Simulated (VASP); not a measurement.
# CaO (Lime): highest frequency against volume scale, fitted and tested on a withheld row

System: CaO (Lime), 27 Ca and 27 O in the cell, space group Fm-3m. From the study “Quasi-harmonic expansion of CaO (Lime)”.

Method: PBEsol; plane waves and PAW (Ca_sv, O) (VASP 6.6.1). Settings shared by all rows: 3×3×3 supercell, PAW datasets (Ca_sv, O), PAW release PBE 64, 2×2×2 k-mesh, ENCUT 520 eV, ISMEAR 0, SIGMA 0.05 eV. Phonon-phonon terms beyond the change with volume are left out, and the supercell is small, so the curves are least sure at high temperature.

Results; the value marked ? is withheld:

```csv
volume scale,highest frequency (cm⁻¹)
0.98,530.98
1,?
1.02,509.39
1.04,499.15
1.06,489.25
1.08,479.87
```

Q: What highest frequency should the row at volume scale = 1 hold? Fit a suitable law to the other rows.

**Law.** A mode with a constant Grüneisen parameter γ obeys ln ω = const − γ ln V, a straight line in u = ln(V/1.04). In symbols, ln ω = c0 + c1 u, with highest frequency in cm⁻¹.

**Fit.** Least squares on 5 rows: the means are -0.0044106 for u and 6.21744 for ln ω; the sums about the means are Sxx = 0.00559802 and Sxy = -0.00583432. So c1 = Sxy/Sxx = -1.0422 and c0 = 6.21744 − c1 × (-0.0044106) = 6.21284.

| volume scale | u | ln ω | computed | fit | computed − fit |
| --- | --- | --- | --- | --- | --- |
| 0.98 | -0.059423 | 6.2747 | 530.98 | 531.005 | -0.025 |
| 1.02 | -0.019418 | 6.2332 | 509.39 | 509.320 | 0.070 |
| 1.04 | 0 | 6.2129 | 499.15 | 499.117 | 0.033 |
| 1.06 | 0.019048 | 6.1929 | 489.25 | 489.306 | -0.056 |
| 1.08 | 0.03774 | 6.1735 | 479.87 | 479.866 | 0.004 |

The slope gives γ = −c1 = 1.04: the frequency falls as the cell expands.

**Prediction.** At volume scale = 1, u = -0.039221, the fit gives ln ω = 6.2537, so the law predicts 519.941 cm⁻¹. The computed value is 519.90 cm⁻¹, 0.041 below the prediction (under 0.1 % of it). The row lies between fitted rows, so this is an interpolation.

Wall times in the study that this comes from, which may hold more runs than are used here (VASP, finite displacements, PBEsol, CaO, 54 atoms in the unit cell, k-mesh 2×2×2, cutoff 520 eV, supercell 3×3×3): 6 runs, 23 to 28 min each, on 12 MPI ranks of Intel Xeon Platinum 8259CL at 2.50GHz (Skylake/Cascade Lake), shared host.

[Lines on the potential files, build, host, timing and source positions are cut from VASP's logs without a mark.]

[Logs are printed without paths, hosts, clocks, repeated set-up lines and the standing remarks that a program may print on its own settings, such as how far it seeks lower states.]

[Hosts, paths, dates, database ids (printed as entryN), source tags and the programs' standing remarks are cut or masked in the printed files.]

[In band tables of VASP the shares of atoms and orbitals are scaled to a sum of 1 inside the atoms' spheres.]
